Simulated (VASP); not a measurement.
# OsRu (Pm-3m) in VASP: notebook

OsRu is run at these levels: r2SCAN; tasks: relaxation of cell and atoms, single point.

Everything below comes from runs of VASP 6.6.1. Logs are shortened: lines on timing, memory, paths and dates and some standing lists are left out, and cuts for length are marked.

## 1. The cell of the first run

The structure is cubic, space group Pm-3m (No. 221). Conventional cell: a = 2.983 Å, b = 2.983 Å, c = 2.983 Å, α = 90.00°, β = 90.00°, γ = 90.00°. Ru (site symmetry m-3m) has 8 Os at 2.58 Å and 6 Ru at 2.98 Å within 3.4 Å. Os (site symmetry m-3m) has 8 Ru at 2.58 Å and 6 Os at 2.98 Å within 3.4 Å.

## 2. Relaxation of cell and atoms, r2SCAN

POSCAR reads:

```
OsRu
1.0
    2.9830550491      0.0000000000      0.0000000000
    0.0000000000      2.9830550491      0.0000000000
    0.0000000000      0.0000000000      2.9830550491
Ru Os
1 1
Direct
    0.5000000000      0.5000000000      0.5000000000
    0.0000000000      0.0000000000      0.0000000000
```

INCAR.step1 reads:

```
ALGO     = Normal         # electronic algorithm
EDIFF    = 1E-4           # SCF threshold, eV
ENCUT    = 600            # plane-wave cutoff, eV
GGA      = PE             # functional
ISMEAR   = 0              # smearing method
LASPH    = True           # aspherical terms in the spheres
LCHARG   = False          # write CHGCAR
LREAL    = False          # projectors in reciprocal space
LWAVE    = True           # write WAVECAR
NELM     = 100            # most SCF steps
PREC     = Accurate       # precision mode
SIGMA    = 0.1            # smearing width, eV
```

INCAR.step2 reads:

```
ALGO     = Normal         # electronic algorithm
EDIFF    = 1E-6           # SCF threshold, eV
EDIFFG   = -0.05          # ionic threshold
ENCUT    = 600            # plane-wave cutoff, eV
IBRION   = 2              # ionic algorithm
ISIF     = 3              # what is computed and relaxed
ISMEAR   = 0              # smearing method
ISTART   = 1            
LASPH    = True           # aspherical terms in the spheres
LCHARG   = False          # write CHGCAR
LMIXTAU  = True         
LREAL    = False          # projectors in reciprocal space
LWAVE    = False          # write WAVECAR
METAGGA  = R2SCAN         # meta-GGA
NELM     = 100            # most SCF steps
NSW      = 80             # ionic steps
PREC     = Accurate       # precision mode
SIGMA    = 0.1            # smearing width, eV
```

KPOINTS reads:

```
k-points
0
Gamma
  6 6 6
```

Potentials or basis: VASP PAW PBE potentials, release 64 (Ru_pv, Os).

Command:

```bash
$ cat potpaw_PBE.64/Ru_pv/POTCAR potpaw_PBE.64/Os/POTCAR > POTCAR
$ cp INCAR.step1 INCAR
$ mpirun -np 1 vasp_std > vasp.out
$ cp INCAR.step2 INCAR
$ mpirun -np 1 vasp_std > vasp.out
```

OUTCAR:

```text
EDIFF = 1E-6
   EDIFFG = -0.05
   ENCUT = 600
   IBRION = 2
   ISIF = 3
   ISMEAR = 0
   ISTART = 1
   LASPH = True
   LREAL = False
   METAGGA = R2SCAN
   NELM = 100
   NSW = 80
   PREC = Accurate

 ion  position               nearest neighbor table
   1  0.500  0.500  0.500-   2 2.58   2 2.58   2 2.58   2 2.58   2 2.58   2 2.58   2 2.58   2 2.58

   2  0.000  0.000  0.000-   1 2.58   1 2.58   1 2.58   1 2.58   1 2.58   1 2.58   1 2.58   1 2.58

  LATTYP: Found a simple cubic cell.
 ALAT       =     2.9830550491

  Lattice vectors:

 A1 = (   2.9830550491,   0.0000000000,   0.0000000000)
 A2 = (   0.0000000000,   2.9830550491,   0.0000000000)
 A3 = (   0.0000000000,   0.0000000000,   2.9830550491)

Analysis of symmetry for initial positions (statically):
=====================================================================
 Subroutine PRICEL returns:
 Original cell was already a primitive cell.

 Routine SETGRP: Setting up the symmetry group for a
 simple cubic supercell.

 Subroutine GETGRP returns: Found 48 space group operations
 (whereof 48 operations were pure point group operations)
 out of a pool of 48 trial point group operations.

The static configuration has the point symmetry O_h .

Analysis of symmetry for dynamics (positions and initial velocities):
=====================================================================
 Subroutine PRICEL returns:
 Original cell was already a primitive cell.

 Routine SETGRP: Setting up the symmetry group for a
 simple cubic supercell.

 Subroutine GETGRP returns: Found 48 space group operations
 (whereof 48 operations were pure point group operations)
 out of a pool of 48 trial point group operations.

The dynamic configuration has the point symmetry O_h .

 Subroutine INISYM returns: Found 48 space group operations
 (whereof 48 operations are pure point group operations),
 and found     1 'primitive' translations

----------------------------------------------------------------------------------------

                                     Primitive cell

  volume of cell :      26.5451

  direct lattice vectors                    reciprocal lattice vectors
     2.983055049  0.000000000  0.000000000     0.335226801  0.000000000  0.000000000
     0.000000000  2.983055049  0.000000000     0.000000000  0.335226801  0.000000000
     0.000000000  0.000000000  2.983055049     0.000000000  0.000000000  0.335226801

  length of vectors
     2.983055049  2.983055049  2.983055049     0.335226801  0.335226801  0.335226801

  position of ions in fractional coordinates (direct lattice)
     0.500000000  0.500000000  0.500000000
     0.000000000  0.000000000  0.000000000

  ion indices of the primitive-cell ions
   primitive index   ion index
                 1           1
                 2           2

----------------------------------------------------------------------------------------

 KPOINTS: k-points

Automatic generation of k-mesh.
 Grid dimensions read from file:
 generate k-points for:    6    6    6

 Generating k-lattice:

  Cartesian coordinates                     Fractional coordinates (reciprocal lattice)
     0.055871133  0.000000000  0.000000000     0.166666667  0.000000000  0.000000000
     0.000000000  0.055871133  0.000000000     0.000000000  0.166666667  0.000000000
     0.000000000  0.000000000  0.055871133     0.000000000  0.000000000  0.166666667

  Length of vectors
     0.055871133  0.055871133  0.055871133

  Shift w.r.t. Gamma in fractional coordinates (k-lattice)
     0.000000000  0.000000000  0.000000000

 Subroutine IBZKPT returns following result:
 ===========================================

 Found     20 irreducible k-points:

 Following reciprocal coordinates:
            Coordinates               Weight
  0.000000  0.000000  0.000000      1.000000
  0.166667  0.000000  0.000000      6.000000
  0.333333  0.000000  0.000000      6.000000
  0.500000  0.000000  0.000000      3.000000
  0.166667  0.166667  0.000000     12.000000
  0.333333  0.166667  0.000000     24.000000
[... 12 lines left out ...]
  0.500000  0.500000  0.333333      6.000000
  0.500000  0.500000  0.500000      1.000000
   k-points           NKPTS =     20   k-points in BZ     NKDIM =     20   number of bands    NBANDS=     15
   number of dos      NEDOS =    301   number of ions     NIONS =      2
   total plane-waves  NPLWV =  13824
   dimension x,y,z NGX =    24 NGY =   24 NGZ =   24
   dimension x,y,z NGXF=    48 NGYF=   48 NGZF=   48
   ions per type =               1   1
   NGX,Y,Z   is equivalent  to a cutoff of  13.38, 13.38, 13.38 a.u.
   NGXF,Y,Z  is equivalent  to a cutoff of  26.75, 26.75, 26.75 a.u.
 SYSTEM =  unknown system
   PREC   = accura    normal or accurate (medium, high low for compatibility)
   ISTART =      1    job   : 0-new  1-cont  2-samecut
   ICHARG =      0    charge: 1-file 2-atom 10-const
   ISPIN  =      1    spin polarized calculation?
   LNONCOLLINEAR =      F non collinear calculations
   LSORBIT =      F    spin-orbit coupling
   LASPH  =      T    aspherical Exc in radial PAW
   ENCUT  =  600.0 eV  44.10 Ry    6.64 a.u.   5.96  5.96  5.96*2*pi/ulx,y,z
   NELM   =    100;   NELMIN=  2; NELMDL=  0     # of ELM steps
   EDIFF  = 0.1E-05   stopping-criterion for ELM
   LREAL  =      F    real-space projection
   EDIFFG = -.5E-01   stopping-criterion for IOM
   NSW    =     80    number of steps for IOM
   IBRION =      2    ionic relax: 0-MD 1-quasi-New 2-CG
   NFREE  =      1    steps in history (QN), initial steepest desc. (CG)
   ISIF   =      3    stress and relaxation
   ISYM   =      2    0-nonsym 1-usesym 2-fastsym
   POTIM  = 0.5000    time-step for ionic-motion
   TEBEG  =    0.0;   TEEND  =   0.0 temperature during run
   PSTRESS=    0.0 pullay stress
   NELECT =      22.0000    total number of electrons
   NUPDOWN=      -1.0000    fix difference up-down
   EMIN   =  10.00;   EMAX   =-10.00  energy-range for DOS
   EFERMI =   0.00;   METHOD = LEGACY
   ISMEAR =     0;   SIGMA  =   0.10  broadening in eV -4-tet -1-fermi 0-gaus
   EFERMI_NEDOS =   21; number of points for ismear=-14 and -15
   IALGO  =     38    algorithm
   IMIX   =      4    mixing-type and parameters
     AMIX     =   0.40;   BMIX     =  1.00
     AMIX_MAG =   1.60;   BMIX_MAG =  1.00
  volume/ion in A,a.u.               =      13.27        89.57
  Fermi-wavevector in a.u.,A,eV,Ry     =   1.537757  2.905940 32.173662  2.364697
  Thomas-Fermi vector in A             =   2.644221
   LORBIT       =      0    0 simple, 1 ext, 2 COOP (PROOUT), +10 PAW based schemes
   METAGGA = R2SCAN    functional components
   LHFCALC =     F    Hartree Fock is set to
   AEXX    =    0.0000 exact exchange contribution
   IVDW    =     0    specifies the selected vdW correction
   LEPSILON=     F    determine dielectric tensor
   LRPA    =     F    only Hartree local field effects (RPA)
 conjugate gradient relaxation of ions
 non-spin polarized calculation
 Gauss-broadening in eV      SIGMA  =   0.10
  energy-cutoff  :      600.00
  volume of cell :       26.55
 maximum number of plane-waves:       912
 NGX is ok and might be reduce to    24
   NGX = 11   NGY = 11   NGZ = 11

--------------------------------------- Ionic step        1  -------------------------------------------

 number of electron      21.9999996 magnetization

 Free energy of the ion-electron system (eV)
  ---------------------------------------------------
  ext. energy  EPLUGINS =         0.00000000
  ---------------------------------------------------
  free energy    TOTEN  =       -76.74922766 eV

  energy without entropy =      -76.74089337  energy(sigma->0) =      -76.74506051

------------------------ aborting loop because EDIFF is reached ----------------------------------------

  FORCE on cell =-STRESS in cart. coord.  units (eV):
  Direction    XX          YY          ZZ          XY          YZ          ZX
  --------------------------------------------------------------------------------------
  -------------------------------------------------------------------------------------
  Total        4.7432444      4.7432444      4.7432444      0.0000000      0.0000000     -0.0000000
  in kB      286.2874334    286.2874334    286.2874334      0.0000000      0.0000000     -0.0000000
  external PRESSURE =     286.2874334 kB  Pullay stress =       0.0000000 kB
[... 21 lines left out ...]
  energy  without entropy=      -76.7408933675  energy(sigma->0) =      -76.74506051

--------------------------------------- Ionic step        2  -------------------------------------------

 number of electron      21.9999995 magnetization

 E-fermi :   6.9273     XC(G=0): -13.4887

 val. band max:        6.9265158684   @ k =   0.0000   0.0000   0.0000
 cond. band min:       6.9631481178   @ k =   0.1667   0.1667   0.0000
 fundamental gap:      0.0366322494
 Fermi energy:         6.9272834856

 k-point     1 :       0.0000    0.0000    0.0000
  band No.  band energies     occupation
      1     -37.1660      2.00000
      2     -37.1660      2.00000
      3     -37.1660      2.00000
      4      -1.0671      2.00000
      5       2.1494      2.00000
      6       2.1494      2.00000
      7       4.6793      2.00000
      8       4.6793      2.00000
      9       4.6793      2.00000
     10       6.9265      1.00866
     11       6.9265      1.00866
     12       8.3086      0.00000
     13       8.3086      0.00000
     14       8.3086      0.00000
     15      14.6982      0.00000
[... 409 lines left out ...]
  energy  without entropy=      -76.8963945580  energy(sigma->0) =      -76.90143066

--------------------------------------- Ionic step        4  -------------------------------------------

 number of electron      22.0000006 magnetization

 Free energy of the ion-electron system (eV)
  ---------------------------------------------------
  ext. energy  EPLUGINS =         0.00000000
  ---------------------------------------------------
  free energy    TOTEN  =       -76.90861872 eV

  energy without entropy =      -76.89872545  energy(sigma->0) =      -76.90367208

 E-fermi :  10.6700     XC(G=0): -15.1641

 val. band max:       10.6535953413   @ k =   0.1667   0.1667   0.0000
 cond. band min:      10.7735548202   @ k =   0.3333   0.3333   0.3333
 fundamental gap:      0.1199594790
 Fermi energy:        10.6700338228

 k-point     1 :       0.0000    0.0000    0.0000
  band No.  band energies     occupation
      1     -33.8512      2.00000
      2     -33.8512      2.00000
      3     -33.8512      2.00000
      4       0.7000      2.00000
      5       3.5907      2.00000
      6       3.5907      2.00000
      7       7.4279      2.00000
      8       7.4279      2.00000
      9       7.4279      2.00000
     10      10.5976      1.69402
     11      10.5976      1.69402
     12      12.8016      0.00000
     13      12.8016      0.00000
     14      12.8016      0.00000
     15      19.6714      0.00000
[... 369 lines left out ...]
  FREE ENERGIE OF THE ION-ELECTRON SYSTEM (eV)
  ---------------------------------------------------
  free  energy   TOTEN  =       -76.9086187215 eV

  energy  without entropy=      -76.8987254457  energy(sigma->0) =      -76.90367208

 reached required accuracy - stopping structural energy minimisation
```

Wall time 89 s (1 thread of Intel Xeon Platinum 8488C (Sapphire Rapids), shared host); peak memory 0.15 GiB.

Results:

| Property | Result |
| --- | --- |
| Free energy | -76.9086 eV |
| Relaxed volume | 14.24 Å³/atom |
| Relaxed cell | a = 3.054 Å, b = 3.054 Å, c = 3.054 Å, α = 90.00°, β = 90.00°, γ = 90.00° |
| Space group after relaxing (to 0.1 Å) | Pm-3m (No. 221) |
| Pressure after relaxing | -0.3 GPa |
| Band gap on the k mesh | zero (bands 11 and 12 overlap by 1.61 eV) |

Final structure:
```cif
data_structure
_symmetry_space_group_name_H-M 'P 1'
_symmetry_Int_Tables_number 1
_cell_length_a 3.0539
_cell_length_b 3.0539
_cell_length_c 3.0539
_cell_angle_alpha 90.000
_cell_angle_beta 90.000
_cell_angle_gamma 90.000
_cell_volume 28.48
loop_
_atom_site_label
_atom_site_type_symbol
_atom_site_fract_x
_atom_site_fract_y
_atom_site_fract_z
_atom_site_occupancy
Ru1 Ru 0.50000 0.50000 0.50000 1
Os1 Os 0.00000 0.00000 0.00000 1
```

Caveat: the PAW data sets were made with another functional, which shifts forces and pressure a little; spin-orbit coupling is left out, which moves the levels of the heavy elements. Zero-point motion and thermal expansion aren't in these numbers.

## 3. Single point, r2SCAN

This run uses another cell than the first one, of 14.19 Å³/atom.

POSCAR reads:

```
OsRu
1.0
    3.0499386537      0.0000000000      0.0000000000
    0.0000000000      3.0499386537      0.0000000000
    0.0000000000      0.0000000000      3.0499386537
Ru Os
1 1
Direct
    0.5000000000      0.5000000000      0.5000000000
    0.0000000000      0.0000000000      0.0000000000
```

INCAR.step1 reads:

```
SYSTEM = OsRu
PREC     = Accurate       ! precision mode
ENCUT    = 520            ! plane-wave cutoff, eV
ISMEAR   = 0              ! smearing method
SIGMA    = 0.1            ! smearing width, eV
LREAL    = .False.        ! projectors in reciprocal space
LASPH    = .True.         ! aspherical terms in the spheres
NELM     = 100            ! most SCF steps
NBANDS   = 18             ! bands
GGA      = PE             ! functional
ALGO     = Normal         ! electronic algorithm
EDIFF    = 1E-4           ! SCF threshold, eV
LWAVE    = .True.         ! write WAVECAR
LCHARG   = .False.        ! write CHGCAR
```

INCAR.step2 reads:

```
SYSTEM = OsRu
PREC     = Accurate       ! precision mode
ENCUT    = 520            ! plane-wave cutoff, eV
EDIFF    = 1E-7           ! SCF threshold, eV
ISMEAR   = 0              ! smearing method
SIGMA    = 0.1            ! smearing width, eV
LREAL    = .False.        ! projectors in reciprocal space
LASPH    = .True.         ! aspherical terms in the spheres
NELM     = 100            ! most SCF steps
ALGO     = Normal         ! electronic algorithm
ISIF     = 2              ! what is computed and relaxed
LWAVE    = .False.        ! write WAVECAR
LCHARG   = .True.         ! write CHGCAR
METAGGA  = R2SCAN         ! meta-GGA
LMIXTAU  = .True.       
LELF     = .True.         ! ELF
LVHAR    = .True.       
NBANDS   = 18             ! bands
ISTART   = 1
```

KPOINTS reads:

```
Automatic mesh
0
Gamma
  14 14 14
  0 0 0
```

Potentials or basis: VASP PAW PBE potentials, release 64 (Ru_pv, Os).

Command:

```bash
$ cat potpaw_PBE.64/Ru_pv/POTCAR potpaw_PBE.64/Os/POTCAR > POTCAR
$ cp INCAR.step1 INCAR
$ mpirun -np 1 vasp_std > vasp.out
$ cp INCAR.step2 INCAR
$ mpirun -np 1 vasp_std > vasp.out
```

Wall time 1.8 min (1 thread of Intel Xeon Platinum 8488C (Sapphire Rapids), shared host); peak memory 0.2 GiB.

It converged, with:

* Free energy: -76.8750 eV
* Pressure: 1.5 GPa
* Band gap on the k mesh: zero (bands 11 and 12 overlap by 1.99 eV)

Levels at points of the mesh, in eV from the Fermi level:
| k point | band 8 | band 9 | band 10 | band 11 | band 12 | band 13 | band 14 | band 15 |
| --- | --- | --- | --- | --- | --- | --- | --- | --- |
| (0.00, 0.00, 0.00) | -3.26 | -3.26 | -0.07 | -0.07 | 2.14 | 2.14 | 2.14 | 8.27 |
| (0.50, 0.00, 0.00) | -2.47 | -2.47 | -2.33 | -2.33 | -1.15 | -0.68 | 1.50 | 1.77 |
| (0.50, 0.50, 0.00) | -0.22 | -0.07 | 0.13 | 0.46 | 0.46 | 0.95 | 2.85 | 2.85 |
| (0.50, 0.50, 0.50) | -4.41 | -4.41 | 0.22 | 0.22 | 1.08 | 1.08 | 6.91 | 8.27 |

Caveat: an empty level that is flat over the whole mesh marks a ghost state of the potentials, not a band; the PAW data sets were made with another functional, which shifts forces and pressure a little; spin-orbit coupling is left out, which moves the levels of the heavy elements.

The gap in the log of VASP goes by the Fermi energy; the results here count the filled bands.